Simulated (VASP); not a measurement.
Sn:

```
Sn
1.0
    -1.89465    1.89465    1.89465
     1.89465   -1.89465    1.89465
     1.89465    1.89465   -1.89465
Sn
1
Direct
  0.00000 0.00000 0.00000
```

This isn't the form of Sn at room conditions, which is tetragonal (white tin).

- Program: VASP 6.6.1
- Task: relaxation of cell and atoms
- Functional: RPBE
- Potentials or basis: VASP PAW PBE potentials, release 64 (Sn)
- Cutoff: 500 eV
- k mesh: 12 × 12 × 12
- Occupations: methfessel-paxton, width 0.1 eV
- Spin: no spin polarisation

At the start: pressure 1.7 GPa; volume 27.20 Å³/atom.

Problem. Where does the relaxation end?

Solution. Over 4 steps the energy falls by 4.8 meV/atom and the volume is 28.16 Å³/atom (+3.5 %); space group Im-3m (No. 229, to 0.05 Å).

Step by step:
```
step  energy change (eV)  largest force (eV/Å)  pressure (GPa)  volume (Å³)
   1              0.0000                0.0000            1.68        27.20
   2             -0.0046                0.0000           -0.26        28.34
   3             -0.0048                0.0000            0.01        28.16
   4             -0.0048                0.0000            0.01        28.16
```

Final structure:
```
Sn
1.0
    -1.91657    1.91657    1.91657
     1.91657   -1.91657    1.91657
     1.91657    1.91657   -1.91657
Sn
1
Direct
  0.00000 0.00000 0.00000
```

Caveat: the PAW data sets were made with another functional, which shifts forces and pressure a little.

Time and hardware: the RPBE cell relaxation behind this took 17 s (wall time) on one MPI rank of AMD EPYC 9R45 (Zen 5). Launch command: `mpirun -np 1 vasp_std > vasp.out`. The host was shared, so the time is rough.
